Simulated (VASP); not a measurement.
# VS2: X-ray absorption with a core hole

What does the core hole do to the absorption edge in VS2? The cell has space group P-3m1, a computed entry that need not be the common form of this compound. The start is a computed cell from the Materials Project.

Program: VASP 6.6.1. Level of theory: LDA, spin-polarised from an antiferromagnetic start; plane waves and PAW (S, V_sv, S), in the first sound run; inputs show where later runs differ. Results are calculated unless marked as measured.

### Step 1. Set-up

The structure is trigonal, space group P-3m1 (No. 164). The conventional cell has a = 3.270 Å, b = 3.270 Å, c = 5.933 Å, α = 90.00°, β = 90.00°, γ = 120.00°. Nearest to S lie 3 V at 2.36 Å. V has 6 S at 2.36 Å nearest. Farther neighbours and most contacts between anions are not listed.

Coordinates:

```cif
data_structure
_symmetry_space_group_name_H-M 'P 1'
_symmetry_Int_Tables_number 1
_cell_length_a 6.5393
_cell_length_b 6.5393
_cell_length_c 6.7744
_cell_angle_alpha 118.859
_cell_angle_beta 103.965
_cell_angle_gamma 60.000
_cell_volume 219.72
loop_
_atom_site_label
_atom_site_type_symbol
_atom_site_fract_x
_atom_site_fract_y
_atom_site_fract_z
_atom_site_occupancy
S1 S 0.33333 0.71364 0.76062 1
V2 V 0.00000 0.00000 0.00000 1
V3 V 0.50000 0.00000 0.00000 1
V4 V 0.50000 0.50000 0.00000 1
V5 V 0.00000 0.50000 0.00000 1
S6 S 0.83333 0.71364 0.76062 1
S7 S 0.83333 0.21364 0.76062 1
S8 S 0.33333 0.21364 0.76062 1
S9 S 0.16667 0.78636 0.23938 1
S10 S 0.66667 0.78636 0.23938 1
S11 S 0.66667 0.28636 0.23938 1
S12 S 0.16667 0.28636 0.23938 1
```

### Step 2. Supercell without a hole

The cell without a hole gives, with ICORELEVEL = 1, the Kohn-Sham core levels of the initial state. It is a supercell, which puts a hole 6.5 Å from its nearest image.

The input, INCAR:

```
SYSTEM = VS2
PREC = Accurate
ENCUT = 400
EDIFF = 1E-05
NELM = 100
ISMEAR = 0
SIGMA = 0.05
LREAL = .FALSE.
ALGO = Normal
GGA = CA
NBANDS = 68
ISPIN = 2
MAGMOM = 0 2 2 -2 -2 0 0 0 0 0 0 0
LASPH = .TRUE.
LMAXMIX = 4
LWAVE = .FALSE.
LCHARG = .FALSE.
KPAR = 4
NCORE = 2
ICORELEVEL = 1
```

The input, POSCAR:

```
VS2
1.0
    3.2696652274      5.6632262978      0.0000000000
    6.5393304550      0.0000000000      0.0000000000
   -3.2696652275      0.0000000000     -5.9330717700
S V S
1 4 7
Direct
    0.3333333334      0.7136449983      0.7606233300
    0.0000000000      0.0000000000      0.0000000000
    0.5000000000      0.0000000000      0.0000000000
    0.5000000000      0.5000000000      0.0000000000
    0.0000000000      0.5000000000      0.0000000000
    0.8333333334      0.7136449983      0.7606233300
    0.8333333334      0.2136449983      0.7606233300
    0.3333333334      0.2136449983      0.7606233300
    0.1666666667      0.7863550017      0.2393766700
    0.6666666666      0.7863550017      0.2393766700
    0.6666666666      0.2863550017      0.2393766700
    0.1666666667      0.2863550017      0.2393766700
```

The input, KPOINTS:

```
Automatic mesh
0
Gamma
4 4 3
0 0 0
```

PAW data sets: S, V_sv and S (PBE family, release 64).

Run with:

```sh
> mpirun -np 8 vasp_std
```

Output:

```text
[banner, memory and clock lines left out]
running    8 mpi-ranks, on    1 nodes
 distrk:  each k-point on    2 cores,    4 groups
 distr:  one band on    2 cores,    1 groups

 POSCAR found type information on POSCAR S V S
 POSCAR found :  3 types and      12 ions
|                                                                             |
|               ----> ADVICE to this user running VASP <----                  |
|                                                                             |
|     You enforced a specific xc type in the INCAR file but a different       |
|     [... a line on the potential file left out ...]
|     I HOPE YOU KNOW WHAT YOU ARE DOING!                                     |
|                                                                             |

 LDA part: xc-table for (Slater(with rela. corr.)+CA(PZ))
 , standard interpolation
|                                                                             |
|           W    W    AA    RRRRR   N    N  II  N    N   GGGG   !!!           |
|           W    W   A  A   R    R  NN   N  II  NN   N  G    G  !!!           |
|           W    W  A    A  R    R  N N  N  II  N N  N  G       !!!           |
|           W WW W  AAAAAA  RRRRR   N  N N  II  N  N N  G  GGG   !            |
|           WW  WW  A    A  R   R   N   NN  II  N   NN  G    G                |
|           W    W  A    A  R    R  N    N  II  N    N   GGGG   !!!           |
|                                                                             |
|     Your reciprocal lattice and k-lattice belong to different lattice       |
|     classes:                                                                |
|                                                                             |
|        The reciprocal lattice is body-centered orthorhombic,                |
|        whereas your k-lattice is base-centered monoclinic.                  |
|                                                                             |
|     Results are often still useful ...                                      |
|                                                                             |

 POSCAR, INCAR and KPOINTS ok, starting setup
 FFT: planning ... GRIDC
 FFT: planning ... GRID_SOFT
 FFT: planning ... GRID
 WAVECAR not read
 entering main loop
       N       E                     dE             d eps       ncg     rms          rms(c)
DAV:   1     0.980139613371E+03    0.98014E+03   -0.45201E+04  8024   0.118E+03
DAV:   2    -0.564423890249E+01   -0.98578E+03   -0.93710E+03  7840   0.375E+02
DAV:   3    -0.985862847979E+02   -0.92942E+02   -0.89867E+02  8860   0.109E+02
DAV:   4    -0.101697587034E+03   -0.31113E+01   -0.30943E+01  8368   0.187E+01
DAV:   5    -0.101761502558E+03   -0.63916E-01   -0.63890E-01  8364   0.300E+00    0.511E+01
DAV:   6    -0.109949317278E+03   -0.81878E+01   -0.10185E+02  8244   0.638E+01    0.540E+01
DAV:   7    -0.921189313418E+02    0.17830E+02   -0.14983E+02  8096   0.736E+01    0.237E+01
DAV:   8    -0.897205660689E+02    0.23984E+01   -0.17170E+01  7136   0.144E+01    0.134E+01
DAV:   9    -0.882788614781E+02    0.14417E+01   -0.16555E+00  8432   0.774E+00    0.388E+00
DAV:  10    -0.882126296346E+02    0.66232E-01   -0.22803E-01  7724   0.220E+00    0.193E+00
DAV:  11    -0.882520653420E+02   -0.39436E-01   -0.27006E-01  8560   0.264E+00    0.287E+00
DAV:  12    -0.881990664993E+02    0.52999E-01   -0.21566E-01  8496   0.191E+00    0.718E-01
DAV:  13    -0.882035391355E+02   -0.44726E-02   -0.39411E-02  8504   0.100E+00    0.975E-01
DAV:  14    -0.881977910796E+02    0.57481E-02   -0.25096E-02  8432   0.710E-01    0.256E-01
DAV:  15    -0.881975955977E+02    0.19548E-03   -0.12296E-03  7252   0.173E-01    0.173E-01
DAV:  16    -0.881975858649E+02    0.97328E-05   -0.45049E-04  7764   0.116E-01    0.609E-02
DAV:  17    -0.881975532299E+02    0.32635E-04   -0.75854E-05  6684   0.649E-02    0.282E-02
DAV:  18    -0.881975552027E+02   -0.19728E-05   -0.21390E-05  3760   0.309E-02
   1 F= -.88197555E+02 E0= -.88187533E+02  d E =-.200453E-01  mag=     0.0152
```

It took 68 s on 8 MPI ranks of AMD EPYC 9R45, shared host; peak memory 2.5 GiB.

The logs omit lines about the potential files and the build; timing stands in the text.

OUTCAR, selected parts (step 2):

```text
ion  position               nearest neighbor table
   1  0.333  0.714  0.761-   3 2.36   4 2.36   2 2.36
   2  0.000  0.000  0.000-   6 2.36   7 2.36   9 2.36  12 2.36  11 2.36   1 2.36
   3  0.500  0.000  0.000-   1 2.36  11 2.36  12 2.36   8 2.36  10 2.36   6 2.36
   4  0.500  0.500  0.000-   8 2.36  10 2.36   9 2.36   1 2.36  11 2.36   7 2.36
   5  0.000  0.500  0.000-   7 2.36   6 2.36  12 2.36   9 2.36  10 2.36   8 2.36
   6  0.833  0.714  0.761-   2 2.36   5 2.36   3 2.36
   7  0.833  0.214  0.761-   5 2.36   2 2.36   4 2.36
   8  0.333  0.214  0.761-   4 2.36   3 2.36   5 2.36
   9  0.167  0.786  0.239-   4 2.36   2 2.36   5 2.36
  10  0.667  0.786  0.239-   4 2.36   3 2.36   5 2.36
  11  0.667  0.286  0.239-   3 2.36   4 2.36   2 2.36
  12  0.167  0.286  0.239-   3 2.36   5 2.36   2 2.36

  LATTYP: Found a face centered orthorhombic cell.
 ALAT       =     6.5393304550
 B/A-ratio  =     1.7320508076
 C/A-ratio  =     1.8145808079

 Subroutine GETGRP returns: Found  2 space group operations
 (whereof  2 operations were pure point group operations)

The static configuration has the point symmetry C_1h.

 Found     26 irreducible k-points:

   k-points           NKPTS =     26   k-points in BZ     NKDIM =     26   number of bands    NBANDS=     68

   dimension x,y,z NGX =    48 NGY =   48 NGZ =   48
   dimension x,y,z NGXF=    96 NGYF=   96 NGZF=   96

   ENCUT  =  400.0 eV  29.40 Ry    5.42 a.u.  10.66 10.66 11.05*2*pi/ulx,y,z

   NELECT =     100.0000    total number of electrons

 k-points in reciprocal lattice and weights: Automatic mesh
   0.00000000  0.00000000  0.00000000       0.021
   0.25000000  0.00000000  0.00000000       0.042
   0.50000000  0.00000000  0.00000000       0.021
  -0.00000000  0.25000000 -0.00000000       0.042
   0.25000000  0.25000000 -0.00000000       0.042
   0.50000000  0.25000000 -0.00000000       0.042
  -0.25000000  0.25000000 -0.00000000       0.042
  -0.00000000  0.50000000 -0.00000000       0.021
   0.25000000  0.50000000 -0.00000000       0.042
[...]
0.50000000 -0.25000000  0.33333333       0.042
  -0.25000000 -0.25000000  0.33333333       0.042

 the core state eigenenergies are
   1-  1s  -2393.9139  2s   -200.0208  2p   -144.7902
   2-  1s  -5353.9804  2s   -592.4232  2p   -492.9221
   3-  1s  -5353.9825  2s   -592.4253  2p   -492.9242
   4-  1s  -5353.9848  2s   -592.4273  2p   -492.9263
   5-  1s  -5353.9825  2s   -592.4254  2p   -492.9242
   6-  1s  -2393.9139  2s   -200.0208  2p   -144.7903
   7-  1s  -2393.9142  2s   -200.0210  2p   -144.7905
   8-  1s  -2393.9139  2s   -200.0209  2p   -144.7903
   9-  1s  -2393.9142  2s   -200.0210  2p   -144.7905
  10-  1s  -2393.9139  2s   -200.0209  2p   -144.7903
  11-  1s  -2393.9139  2s   -200.0208  2p   -144.7902
  12-  1s  -2393.9139  2s   -200.0208  2p   -144.7902

 E-fermi :   5.4444

 spin component 1
 k-point     1 :       0.0000    0.0000    0.0000
  band No.  band energies     occupation
    ...
     47       4.6529      1.00000
     48       4.8323      1.00000
     49       4.9561      1.00000
     50       5.1986      1.00000
     51       5.2025      1.00000
     52       5.4995      0.05973
     53       5.6594      0.00000
     54       5.6605      0.00000
     55       6.1426      0.00000
     56       6.1433      0.00000
    ...

 k-point     2 :       0.2500    0.0000    0.0000
  band No.  band energies     occupation
    ...
     48       4.9558      1.00000
     49       5.0153      1.00000
     50       5.2853      1.00000
     51       5.2879      1.00000
     52       5.3378      0.99872
     53       6.0528      0.00000
     54       6.1521      0.00000
     55       6.2061      0.00000
     56       6.2065      0.00000
     57       6.2161      0.00000
    ...

 k-point     3 :       0.5000    0.0000    0.0000
  band No.  band energies     occupation
    ...
     46       4.0129      1.00000
     47       4.3700      1.00000
     48       4.3700      1.00000
     49       5.1563      1.00000
     50       5.1570      1.00000
     51       5.8335      0.00000
     52       5.8343      0.00000
     53       6.0587      0.00000
     54       6.0594      0.00000
     55       6.3402      0.00000
    ...

 k-point     4 :      -0.0000    0.2500   -0.0000
  band No.  band energies     occupation
    ...
     47       4.5535      1.00000
     48       4.5992      1.00000
     49       4.9576      1.00000
     50       5.2582      1.00000
     51       5.4437      0.50844
     52       5.5587      0.00061
     53       6.1288      0.00000
     54       6.1583      0.00000
     55       6.1788      0.00000
     56       6.2381      0.00000
    ...

 k-point     5 :       0.2500    0.2500   -0.0000
  band No.  band energies     occupation
    ...
     47       4.5944      1.00000
     48       4.6637      1.00000
     49       4.7518      1.00000
     50       5.4042      0.87218
     51       5.4088      0.84309
     52       5.4518      0.41686
     53       6.1720      0.00000
     54       6.1742      0.00000
     55       6.2083      0.00000
     56       6.2363      0.00000
    ...

 k-point     6 :       0.5000    0.2500   -0.0000
  band No.  band energies     occupation
    ...
     47       3.9918      1.00000
     48       4.5854      1.00000
     49       5.3404      0.99837
     50       5.3623      0.98990
     51       5.4159      0.79018
     52       5.8204      0.00000
     53       6.2279      0.00000
     54       6.2299      0.00000
     55       6.2676      0.00000
     56       6.3334      0.00000
    ...

  Total      -15.0850658    -14.9707719     -6.3239242      0.1419670      0.0778525     -0.1063058
  in kB     -109.9970378   -109.1636314    -46.1126875      1.0351924      0.5676834     -0.7751593
  external PRESSURE =     -88.4244522 kB  Pullay stress =       0.0000000 kB

  energy-cutoff  :      400.00
  volume of cell :      219.72
      direct lattice vectors                 reciprocal lattice vectors
     3.269665227  5.663226298  0.000000000     0.000000000  0.176577793  0.000000000
     6.539330455  0.000000000  0.000000000     0.152920854 -0.088288896 -0.084273378
    -3.269665227  0.000000000 -5.933071770     0.000000000  0.000000000 -0.168546756

 POSITION                                       TOTAL-FORCE (eV/Angst)
 -----------------------------------------------------------------------------------
      3.26967      1.88774     -4.51283        -0.010422      0.006546     -0.189066
      0.00000      0.00000      0.00000         0.000001     -0.000000     -0.000001
      1.63483      2.83161      0.00000        -0.000000     -0.000002      0.000000
      4.90450      2.83161      0.00000         0.000000      0.000001      0.000001
      3.26967      0.00000      0.00000        -0.000001      0.000001     -0.000001
      4.90450      4.71936     -4.51283        -0.010149      0.005365     -0.188543
      1.63483      4.71936     -4.51283        -0.009751      0.004821     -0.188895
     -0.00000      1.88774     -4.51283        -0.009501      0.006301     -0.189251
      4.90450      0.94387     -1.42024         0.009751     -0.004821      0.188893
      6.53933      3.77548     -1.42024         0.009500     -0.006302      0.189248
      3.26967      3.77548     -1.42024         0.010423     -0.006546      0.189064
      1.63483      0.94387     -1.42024         0.010150     -0.005365      0.188549
 -----------------------------------------------------------------------------------
    total drift:                               -0.000003     -0.000000      0.000002

  FREE ENERGIE OF THE ION-ELECTRON SYSTEM (eV)
  ---------------------------------------------------
  free  energy   TOTEN  =       -88.1975552027 eV

  energy  without entropy=      -88.1775099192  energy(sigma->0) =      -88.18753256

[... 6 further parts left out ...]
```

The magnetic state follows from one typed start and may not be the lowest. The k-mesh is coarse for a metal. These are scalar-relativistic Kohn-Sham levels of the ground state, with no core hole, so they are not binding energies. The PAW data sets were made with PBE, though LDA sets exist; this is a small mismatch.

Numbers from this step:

| Property | Result |
| --- | --- |
| free energy (TOTEN) | -88.1976 eV |
| energy at zero smearing | -88.1875 eV |
| Fermi energy | 5.444 eV |
| pressure | -8.842 GPa |
| moment of the cell, from the last line of the log | 0.0152 μB |

The two shallowest core shells; atoms whose shallowest level rounds to another's at 0.01 eV are left out. Core levels, by row:

```
atom  shell  level below the Fermi level (eV)
  S1     2s                             205.5
  S1     2p                             150.2
  V2     2s                             597.9
  V2     2p                             498.4
```

(Part 1 of 3 ends here.)

[Lines on the potential files, build, host, timing and source positions are cut from VASP's logs without a mark.]

[Logs are printed without paths, hosts, clocks, repeated set-up lines and the standing remarks that a program may print on its own settings, such as how far it seeks lower states.]

[Hosts, paths, dates, database ids (printed as entryN), source tags and the programs' standing remarks are cut or masked in the printed files.]
